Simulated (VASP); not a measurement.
**P2W: equation of state with PBEsol**

The system is P2W.

```
CELL_PARAMETERS angstrom
4.25000 -1.58400 0.00000
4.25000 1.58400 0.00000
-3.66134 0.00000 6.50659
ATOMIC_POSITIONS crystal
W 0.15820 0.15820 0.70650
W 0.84180 0.84180 0.29350
P 0.40120 0.40120 0.60320
P 0.59880 0.59880 0.39680
P 0.86200 0.86200 0.97590
P 0.13800 0.13800 0.02410
```

```yaml
Program: VASP 6.6.1
Task: equation of state
Functional: PBEsol
Potentials_or_basis: VASP PAW PBE potentials, release 64 (W_sv, P)
Cutoff: 520 eV
k_mesh: 9 × 9 × 4
Occupations: fermi-dirac, width 0.05 eV
Spin: no spin polarisation
```

```json
{"Equilibrium volume": "14.46 Å³/atom", "Bulk modulus at fixed shape and positions": "217 GPa", "Pressure derivative of the bulk modulus": "4.4"}
```

Energy against volume, from the lowest point:
```tsv
volume (Å³/atom)	energy (meV/atom)
13.725	26.76
14.017	8.72
14.309	0.12
14.601	0.00
14.893	7.47
15.185	21.75
15.477	42.14
```


Caveat: the cell was scaled at fixed shape and fractional positions, which overstates the stiffness of a crystal with free parameters, most of all of layers and chains; the PAW data sets were made with another functional, which shifts forces and pressure a little. The run has no spin-orbit coupling, so splittings on W are missing.

The PBEsol equation of state behind this (6 atoms in its input) took 13 min on 2 MPI ranks of Intel Xeon 6975P-C (Granite Rapids). Launch command: `mpirun -np 2 vasp_std > vasp.out`. The host was shared, so the time is rough.
